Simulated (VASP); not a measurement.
# Interstitial C in a supercell of Zn (Zinc)

Wanted: what interstitial C costs in Zn (Zinc) and how the lattice relaxes round it. The start is a cell from a database of measured crystal structures.

Main program and level: VASP 6.6.1; PBEsol; plane waves and PAW (Zn), in the first sound run; inputs show where later runs differ.

The database entry behind the starting cell differs from later determinations by our own check (about 0.3 % long), so it need not match the best structure at ambient conditions.

## Step 1: The host crystal

Symmetry: P6_3/mmc, No. 194, hexagonal system. The conventional cell has a = 2.670 Å, b = 2.670 Å, c = 4.966 Å, α = 90.00°, β = 90.00°, γ = 120.00°. Nearest to Zn lie 12 Zn at 2.67 to 2.92 Å.

Coordinates:

```
Zn
1.0
     2.67000    0.00000    0.00000
    -1.33500    2.31229    0.00000
     0.00000    0.00000    4.96600
Zn
2
Direct
  0.66667 0.33333 0.75000
  0.33333 0.66667 0.25000
```

## Step 2: Relaxing the host crystal

Cell and atoms are relaxed first, so that later runs start from this functional's own cell.

Contents of INCAR:

```
SYSTEM = Zn
PREC = Accurate
ENCUT = 400
EDIFF = 1E-06
NELM = 120
ISMEAR = 0
SIGMA = 0.05
LREAL = .FALSE.
ALGO = Normal
GGA = PS
NBANDS = 18
LORBIT = 11
LWAVE = .FALSE.
LCHARG = .FALSE.
KPAR = 4
IBRION = 2
NSW = 40
ISIF = 3
EDIFFG = -0.02
POTIM = 0.4
```

Contents of POSCAR:

```
Zn
1.0
    2.6700000000      0.0000000000      0.0000000000
   -1.3350000000      2.3122878281      0.0000000000
    0.0000000000      0.0000000000      4.9660000000
Zn
2
Direct
    0.6666666667      0.3333333333      0.7500000000
    0.3333333333      0.6666666667      0.2500000000
```

Contents of KPOINTS:

```
Automatic mesh
0
Gamma
8 8 4
0 0 0
```

The projector-augmented-wave data sets are Zn (PBE family, release 64).

On the command line:

```sh
> mpirun -np 4 vasp_std
```

Log:

```text
[banner, memory and clock lines left out]
running    4 mpi-ranks, on    1 nodes
 distrk:  each k-point on    1 cores,    4 groups
 distr:  one band on    1 cores,    1 groups

 POSCAR found type information on POSCAR Zn
 POSCAR found :  1 types and       2 ions
|                                                                             |
|               ----> ADVICE to this user running VASP <----                  |
|                                                                             |
|     You enforced a specific xc type in the INCAR file but a different       |
|     [... a line on the potential file left out ...]
|     I HOPE YOU KNOW WHAT YOU ARE DOING!                                     |
|                                                                             |

 LDA part: xc-table for (Slater+PW92), standard interpolation
 POSCAR, INCAR and KPOINTS ok, starting setup
 FFT: planning ... GRIDC
 FFT: planning ... GRID_SOFT
 FFT: planning ... GRID
 WAVECAR not read
 entering main loop
       N       E                     dE             d eps       ncg     rms          rms(c)
DAV:   1     0.966377312905E+02    0.96638E+02   -0.10705E+04  1112   0.175E+03
DAV:   2     0.472078593068E+00   -0.96166E+02   -0.93553E+02  1084   0.268E+02
DAV:   3    -0.336746579492E+01   -0.38395E+01   -0.38279E+01  1236   0.609E+01
DAV:   4    -0.338880737721E+01   -0.21342E-01   -0.21337E-01  1220   0.458E+00
DAV:   5    -0.338883564680E+01   -0.28270E-04   -0.28270E-04  1172   0.148E-01    0.406E+00
DAV:   6    -0.312168956818E+01    0.26715E+00   -0.11789E+00  1164   0.230E+01    0.299E+00
DAV:   7    -0.310854457215E+01    0.13145E-01   -0.39768E-02  1352   0.349E+00    0.157E+00
DAV:   8    -0.310177170794E+01    0.67729E-02   -0.22849E-03  1476   0.702E-01    0.524E-02
DAV:   9    -0.310173895615E+01    0.32752E-04   -0.27626E-04  1402   0.225E-01    0.361E-02
DAV:  10    -0.310174323019E+01   -0.42740E-05   -0.23102E-05  1150   0.448E-02    0.267E-03
DAV:  11    -0.310174304514E+01    0.18504E-06   -0.39900E-07   644   0.110E-02
   1 F= -.31017430E+01 E0= -.31015283E+01  d E =-.310174E+01
 curvature:   0.00 expect dE= 0.000E+00 dE for cont linesearch  0.000E+00
 trial: gam= 0.00000 g(F)=  0.280E-47 g(S)=  0.736E-01 ort = 0.000E+00 (trialstep = 0.100E+01)
 search vector abs. value=  0.736E-01
 bond charge predicted
       N       E                     dE             d eps       ncg     rms          rms(c)
DAV:   1    -0.478998330440E+01   -0.16882E+01   -0.14740E+01  1152   0.691E+01    0.937E+00
DAV:   2    -0.335421351061E+01    0.14358E+01   -0.62058E+00  1150   0.573E+01    0.277E+00
DAV:   3    -0.320733150295E+01    0.14688E+00   -0.30494E-01  1156   0.102E+01    0.156E+00
DAV:   4    -0.315061190504E+01    0.56720E-01   -0.14645E-02  1274   0.179E+00    0.290E-01
DAV:   5    -0.314945584700E+01    0.11561E-02   -0.25652E-03  1516   0.927E-01    0.472E-02
DAV:   6    -0.314950449749E+01   -0.48650E-04   -0.26426E-04  1108   0.129E-01    0.137E-02
DAV:   7    -0.314950459570E+01   -0.98209E-07   -0.17867E-05  1236   0.730E-02    0.612E-03
DAV:   8    -0.314950385734E+01    0.73837E-06   -0.34592E-07   594   0.136E-02
   2 F= -.31495039E+01 E0= -.31487405E+01  d E =-.477608E-01
[... from here on, the cycles between the ionic steps are left out ...]
   3 F= -.31527816E+01 E0= -.31521323E+01  d E =-.510386E-01
   4 F= -.31690398E+01 E0= -.31681320E+01  d E =-.162582E-01
   5 F= -.31618250E+01 E0= -.31616133E+01  d E =-.904343E-02
   6 F= -.31885521E+01 E0= -.31883119E+01  d E =-.357705E-01
   7 F= -.31898591E+01 E0= -.31896521E+01  d E =-.370775E-01
   8 F= -.31926716E+01 E0= -.31924646E+01  d E =-.398900E-01
   9 F= -.32027185E+01 E0= -.32025115E+01  d E =-.100469E-01
  10 F= -.32042964E+01 E0= -.32040894E+01  d E =-.116248E-01
 curvature:  -0.58 expect dE=-0.217E-02 dE for cont linesearch -0.424E-05
 trial: gam=-0.07055 g(F)=  0.119E-48 g(S)=  0.374E-02 ort = 0.544E-03 (trialstep = 0.107E+01)
 search vector abs. value=  0.387E-02
 bond charge predicted
       N       E                     dE             d eps       ncg     rms          rms(c)
DAV:   1    -0.325347480044E+01   -0.49178E-01   -0.56565E-01  1170   0.126E+01    0.153E+00
DAV:   2    -0.321418426630E+01    0.39291E-01   -0.12658E-01  1178   0.749E+00    0.595E-01
DAV:   3    -0.320842126445E+01    0.57630E-02   -0.27809E-03  1232   0.849E-01    0.316E-01
DAV:   4    -0.320624119289E+01    0.21801E-02   -0.12849E-03  1574   0.638E-01    0.274E-02
DAV:   5    -0.320626161374E+01   -0.20421E-04   -0.21560E-04  1138   0.165E-01    0.794E-03
DAV:   6    -0.320626154924E+01    0.64503E-07   -0.77601E-06  1100   0.445E-02
  11 F= -.32062615E+01 E0= -.32060545E+01  d E =-.196513E-02
 trial-energy change:   -0.001965  1 .order   -0.002047   -0.003973   -0.000121
 step:   1.1107(harm=  1.1056)  dis= 0.00000  next Energy=    -3.206264 (dE=-0.197E-02)
 reached required accuracy - stopping structural energy minimisation
```

Run time: 11 s. Hardware: 4 MPI ranks of Intel Xeon 6975P-C (Granite Rapids), shared host; peak memory 0.59 GiB; 40 s of CPU time.

The logs omit lines about the potential files and the build; timing stands in the text.

From OUTCAR (step 2):

```text
ion  position               nearest neighbor table
   1  0.667  0.333  0.750-   2 2.92   2 2.92   2 2.92   2 2.92   2 2.92   2 2.92
   2  0.333  0.667  0.250-   1 2.92   1 2.92   1 2.92   1 2.92   1 2.92   1 2.92

  LATTYP: Found a hexagonal cell.
 ALAT       =     2.6700000000
 C/A-ratio  =     1.8599250936

 Subroutine GETGRP returns: Found 24 space group operations
 (whereof 12 operations were pure point group operations)

The static configuration has the point symmetry D_3d.
 The point group associated with its full space group is D_6h.

 Found     30 irreducible k-points:

   k-points           NKPTS =     30   k-points in BZ     NKDIM =     30   number of bands    NBANDS=     18

   dimension x,y,z NGX =    18 NGY =   18 NGZ =   32
   dimension x,y,z NGXF=    36 NGYF=   36 NGZF=   64

   ENCUT  =  400.0 eV  29.40 Ry    5.42 a.u.   4.35  4.35  8.10*2*pi/ulx,y,z

   NELECT =      24.0000    total number of electrons

 k-points in reciprocal lattice and weights: Automatic mesh
   0.00000000  0.00000000  0.00000000       0.004
   0.12500000  0.00000000  0.00000000       0.023
   0.25000000  0.00000000  0.00000000       0.023
   0.37500000 -0.00000000  0.00000000       0.023
   0.50000000  0.00000000  0.00000000       0.012
   0.12500000  0.12500000  0.00000000       0.023
   0.25000000  0.12500000  0.00000000       0.047
   0.37500000  0.12500000  0.00000000       0.047
   0.25000000  0.25000000  0.00000000       0.023
[...]
0.25000000  0.25000000  0.50000000       0.023
   0.37500000  0.25000000  0.50000000       0.023

 average (electrostatic) potential at core
       1 -36.2671       2 -36.2671

 E-fermi :   3.5827

 k-point     1 :       0.0000    0.0000    0.0000
  band No.  band energies     occupation
    ...
      9      -3.9785      2.00000
     10      -3.5828      2.00000
     11      -3.5828      2.00000
     12       0.1058      2.00000
     13       2.0139      2.00000
     14      19.8692      0.00000
     15      19.8692      0.00000
     16      21.7828      0.00000
     17      21.7828      0.00000
     18      21.8437      0.00000

 k-point     2 :       0.1250    0.0000    0.0000
  band No.  band energies     occupation
    ...
      9      -4.0302      2.00000
     10      -3.8068      2.00000
     11      -3.5663      2.00000
     12       0.8358      2.00000
     13       2.2657      2.00000
     14      15.0569      0.00000
     15      17.3950      0.00000
     16      19.6973      0.00000
     17      22.1524      0.00000
     18      22.2405      0.00000

 k-point     3 :       0.2500    0.0000    0.0000
  band No.  band energies     occupation
    ...
      9      -3.8848      2.00000
     10      -3.8270      2.00000
     11      -3.5416      2.00000
     12       2.6328      2.00000
     13       3.1360      2.00000
     14       9.5226      0.00000
     15      14.8839      0.00000
     16      16.9247      0.00000
     17      17.1745      0.00000
     18      18.3024      0.00000

  Total        0.0075434      0.0075434      0.0122256      0.0000000      0.0000000      0.0000000
  in kB        0.4335402      0.4335402      0.7026361      0.0000000      0.0000000      0.0000000
  external PRESSURE =       0.5232388 kB  Pullay stress =       0.0000000 kB

  energy-cutoff  :      400.00
  volume of cell :       27.88
      direct lattice vectors                 reciprocal lattice vectors
     2.683182021 -0.000000000 -0.000000000     0.372691823  0.215173725  0.000000000
    -1.341591011  2.323703794 -0.000000000     0.000000000  0.430347449  0.000000000
     0.000000000 -0.000000000  4.471149946     0.000000000  0.000000000  0.223656109

 POSITION                                       TOTAL-FORCE (eV/Angst)
 -----------------------------------------------------------------------------------
      1.34159      0.77457      3.35336         0.000000     -0.000000     -0.000000
     -0.00000      1.54914      1.11779        -0.000000      0.000000      0.000000
 -----------------------------------------------------------------------------------
    total drift:                               -0.000000      0.000000      0.000000

  FREE ENERGIE OF THE ION-ELECTRON SYSTEM (eV)
  ---------------------------------------------------
  free  energy   TOTEN  =        -3.2062615492 eV

  energy  without entropy=       -3.2058474759  energy(sigma->0) =       -3.20605451

 reached required accuracy - stopping structural energy minimisation

 total charge
# of ion       s       p       d       tot
------------------------------------------
    1        0.596   0.501   9.726  10.824
    2        0.596   0.501   9.726  10.824
--------------------------------------------------
tot          1.192   1.003  19.453  21.648

[... 3 further parts left out ...]
```

The k-mesh is coarse for a metal. The PAW data sets were made with PBE, which is usual practice but a small mismatch for other functionals. After so large a change of volume the plane waves of the start cell no longer fit, so the final stress carries a basis-set error. The run keeps the 24 symmetry operations of its start, so it cannot find a distortion of lower symmetry.

The steps of the relaxation:

| step | energy less that of the first step (eV) | largest force (eV/Å) | pressure (GPa) | volume (Å³) |
| --- | --- | --- | --- | --- |
| 1 | 0.0000 | 0.0000 | -5.78 | 30.66 |
| 2 | -0.0478 | 0.0000 | -1.16 | 28.74 |
| 3 | -0.0510 | 0.0000 | 0.94 | 28.09 |
| 4 | -0.0673 | 0.0000 | 1.46 | 27.66 |
| 5 | -0.0601 | 0.0000 | 7.06 | 26.30 |
| 6 | -0.0868 | 0.0000 | 3.07 | 27.15 |
| 7 | -0.0881 | 0.0000 | 4.77 | 26.73 |
| 8 | -0.0909 | 0.0000 | 3.98 | 26.92 |
| 9 | -0.1010 | 0.0000 | 0.20 | 27.85 |
| 10 | -0.1026 | 0.0000 | 1.19 | 27.59 |
| 11 | -0.1045 | 0.0000 | 0.05 | 27.88 |

| conventional cell, symmetrised | before | after | change |
| --- | --- | --- | --- |
| a (Å) | 2.670 | 2.683 | +0.5 % |
| b (Å) | 2.670 | 2.683 | +0.5 % |
| c (Å) | 4.966 | 4.471 | -10.0 % |
| volume (Å³/atom) | 15.33 | 13.94 | -9.1 % |

Final coordinates:

```
Zn
1.0
     2.68318    0.00000    0.00000
    -1.34159    2.32370    0.00000
     0.00000    0.00000    4.47115
Zn
2
Direct
  0.66667 0.33333 0.75000
  0.33333 0.66667 0.25000
```

Numbers from this step:

```
electronic cycles       : 82
electrons               : 24
free energy (TOTEN)     : -3.206 eV
energy at zero smearing : -3.206 eV
Fermi energy            : 3.583 eV
metallic                : yes
```

The run ended after 11 ionic steps, 0.105 eV below its first step, once forces and stress met EDIFFG = -0.02.

An edge changed by 10 % against the database cell. In a metal the coarse mesh may share the blame.

## Step 3: Relax the host again, on a new basis

The volume changed by more than 5 %, so the plane waves of the start no longer fit; a second relaxation removes that error.

INCAR: that of step 2 with these lines changed.

```diff
@@ -16,3 +16,3 @@
 IBRION = 2
-NSW = 40
+NSW = 30
 ISIF = 3
```

Contents of POSCAR:

```
Zn
1.0
    2.6831820214      0.0000000000      0.0000000000
   -1.3415910107      2.3237037935      0.0000000000
    0.0000000000      0.0000000000      4.4711499457
Zn
2
Direct
    0.6666666667      0.3333333333      0.7500000000
    0.3333333333      0.6666666667      0.2500000000
```

KPOINTS is that of step 2.

On the command line:

```sh
> mpirun -np 4 vasp_std
```

Log:

```text
[banner, memory and clock lines left out]
running    4 mpi-ranks, on    1 nodes
 distrk:  each k-point on    1 cores,    4 groups
 distr:  one band on    1 cores,    1 groups

 POSCAR found type information on POSCAR Zn
 POSCAR found :  1 types and       2 ions
 [... a notice as in an earlier step ...]

 LDA part: xc-table for (Slater+PW92), standard interpolation
 POSCAR, INCAR and KPOINTS ok, starting setup
 FFT: planning ... GRIDC
 FFT: planning ... GRID_SOFT
 FFT: planning ... GRID
 WAVECAR not read
 entering main loop
       N       E                     dE             d eps       ncg     rms          rms(c)
DAV:   1     0.925448049478E+02    0.92545E+02   -0.10668E+04  1144   0.184E+03
DAV:   2    -0.181999495337E+00   -0.92727E+02   -0.90084E+02  1082   0.266E+02
DAV:   3    -0.352133264039E+01   -0.33393E+01   -0.33280E+01  1280   0.591E+01
DAV:   4    -0.353626667935E+01   -0.14934E-01   -0.14930E-01  1204   0.390E+00
DAV:   5    -0.353628491143E+01   -0.18232E-04   -0.18232E-04  1196   0.121E-01    0.495E+00
DAV:   6    -0.322269768827E+01    0.31359E+00   -0.12883E+00  1170   0.252E+01    0.353E+00
DAV:   7    -0.320666691789E+01    0.16031E-01   -0.45388E-02  1354   0.379E+00    0.183E+00
DAV:   8    -0.319885429293E+01    0.78126E-02   -0.18612E-03  1506   0.643E-01    0.524E-02
DAV:   9    -0.319880539433E+01    0.48899E-04   -0.19075E-04  1534   0.200E-01    0.317E-02
DAV:  10    -0.319880948425E+01   -0.40899E-05   -0.21223E-05  1136   0.420E-02    0.338E-03
DAV:  11    -0.319880933477E+01    0.14947E-06   -0.35065E-07   644   0.956E-03
   1 F= -.31988093E+01 E0= -.31986023E+01  d E =-.319881E+01
 curvature:   0.00 expect dE= 0.000E+00 dE for cont linesearch  0.000E+00
 trial: gam= 0.00000 g(F)=  0.954E-48 g(S)=  0.783E-04 ort = 0.000E+00 (trialstep = 0.100E+01)
 search vector abs. value=  0.783E-04
 bond charge predicted
       N       E                     dE             d eps       ncg     rms          rms(c)
DAV:   1    -0.319967722713E+01   -0.86774E-03   -0.97882E-03  1168   0.162E+00    0.201E-01
DAV:   2    -0.319900415003E+01    0.67308E-03   -0.22318E-03  1184   0.100E+00    0.784E-02
DAV:   3    -0.319890352321E+01    0.10063E-03   -0.56224E-05  1274   0.129E-01    0.420E-02
DAV:   4    -0.319886482021E+01    0.38703E-04   -0.22867E-05  1566   0.884E-02    0.371E-03
DAV:   5    -0.319886493511E+01   -0.11490E-06   -0.37509E-06  1034   0.207E-02
   2 F= -.31988649E+01 E0= -.31986579E+01  d E =-.556003E-04
 trial-energy change:   -0.000056  1 .order   -0.000041   -0.000078   -0.000004
 step:   1.0259(harm=  1.0567)  dis= 0.00000  next Energy=    -3.198865 (dE=-0.557E-04)
 reached required accuracy - stopping structural energy minimisation
```

It took 2.6 s on 4 MPI ranks; peak memory 0.51 GiB; 7.7 s of CPU time.

From OUTCAR (step 3):

```text
  LATTYP: Found a hexagonal cell.
 ALAT       =     2.6831820214
 C/A-ratio  =     1.6663610258

 Found     30 irreducible k-points:

   dimension x,y,z NGX =    18 NGY =   18 NGZ =   30
   dimension x,y,z NGXF=    36 NGYF=   36 NGZF=   60

   ENCUT  =  400.0 eV  29.40 Ry    5.42 a.u.   4.38  4.38  7.29*2*pi/ulx,y,z

   NELECT =      24.0000    total number of electrons

 E-fermi :   3.5929

 k-point     1 :       0.0000    0.0000    0.0000
  band No.  band energies     occupation
    ...
      9      -3.9715      2.00000
     10      -3.5726      2.00000
     11      -3.5726      2.00000
     12       0.1172      2.00000
     13       2.0425      2.00000
     14      19.8714      0.00000
     15      19.8715      0.00000
     16      21.7885      0.00000
     17      21.7885      0.00000
     18      21.8492      0.00000

 k-point     2 :       0.1250    0.0000    0.0000
  band No.  band energies     occupation
    ...
      9      -4.0234      2.00000
     10      -3.7969      2.00000
     11      -3.5559      2.00000
     12       0.8480      2.00000
     13       2.2943      2.00000
     14      15.0600      0.00000
     15      17.3972      0.00000
     16      19.7026      0.00000
     17      22.1976      0.00000
     18      22.2675      0.00000

  Total        0.0127392      0.0127392     -0.0045709      0.0000000      0.0000000      0.0000000
  in kB        0.7331355      0.7331355     -0.2630555      0.0000000      0.0000000      0.0000000
  external PRESSURE =       0.4010719 kB  Pullay stress =       0.0000000 kB

  energy-cutoff  :      400.00
  volume of cell :       27.84
      direct lattice vectors                 reciprocal lattice vectors
     2.683033927  0.000000000  0.000000000     0.372712395  0.215185601 -0.000000000
    -1.341516964  2.323575540  0.000000000     0.000000000  0.430371203 -0.000000000
     0.000000000  0.000000000  4.465664408     0.000000000 -0.000000000  0.223930844

 POSITION                                       TOTAL-FORCE (eV/Angst)
 -----------------------------------------------------------------------------------
      1.34152      0.77453      3.34925         0.000000     -0.000000      0.000000
     -0.00000      1.54905      1.11642        -0.000000      0.000000     -0.000000
 -----------------------------------------------------------------------------------
    total drift:                               -0.000000      0.000000      0.000000

  FREE ENERGIE OF THE ION-ELECTRON SYSTEM (eV)
  ---------------------------------------------------
  free  energy   TOTEN  =        -3.1988649351 eV

  energy  without entropy=       -3.1984508618  energy(sigma->0) =       -3.19865790

 total charge
# of ion       s       p       d       tot
------------------------------------------
    1        0.596   0.503   9.726  10.825
    2        0.596   0.503   9.726  10.825
--------------------------------------------------
tot          1.193   1.005  19.452  21.650

[... 4 parts as in an earlier step ...]

[... 7 further parts left out ...]
```

CONTCAR:

```
Zn
   1.00000000000000
     2.6830339271843275    0.0000000000000000    0.0000000000000000
    -1.3415169635921638    2.3235755401470759    0.0000000000000000
     0.0000000000000000    0.0000000000000000    4.4656644083604382
  Zn
     2
Direct
     0.6666666667000030    0.3333333332999970    0.7500000000000000
     0.3333333332999970    0.6666666667000030    0.2500000000000000
```

Relaxation path:

| step | energy less that of the first step (eV) | largest force (eV/Å) | pressure (GPa) | volume (Å³) |
| --- | --- | --- | --- | --- |
| 1 | 0.0000 | 0.0000 | -0.13 | 27.88 |
| 2 | -0.0001 | 0.0000 | 0.04 | 27.84 |

| conventional cell, symmetrised | before | after | change |
| --- | --- | --- | --- |
| a (Å) | 2.683 | 2.683 | -0.0 % |
| b (Å) | 2.683 | 2.683 | -0.0 % |
| c (Å) | 4.471 | 4.466 | -0.1 % |
| volume (Å³/atom) | 13.94 | 13.92 | -0.1 % |

Final coordinates:

```xyz
2
Lattice="2.6830 0.0000 0.0000 -1.3415 2.3236 0.0000 0.0000 0.0000 4.4657" Properties=species:S:1:pos:R:3 pbc="T T T"
Zn    1.3415    0.7745    3.3492
Zn    0.0000    1.5491    1.1164
```

Numbers from this step:

* electronic cycles: 16
* free energy (TOTEN): -3.199 eV
* energy at zero smearing: -3.199 eV
* Fermi energy: 3.593 eV

The run ended after 2 ionic steps, 0.000 eV below its first step, once forces and stress met EDIFFG = -0.02.

(Continued in part 2 of 3.)

[Lines on the potential files, build, host, timing and source positions are cut from VASP's logs without a mark.]

[Logs are printed without paths, hosts, clocks, repeated set-up lines and the standing remarks that a program may print on its own settings, such as how far it seeks lower states.]

[Hosts, paths, dates, database ids (printed as entryN), source tags and the programs' standing remarks are cut or masked in the printed files.]

[Runs that stopped without an error message from VASP are left out.]

[In band tables of VASP the shares of atoms and orbitals are scaled to a sum of 1 inside the atoms' spheres.]
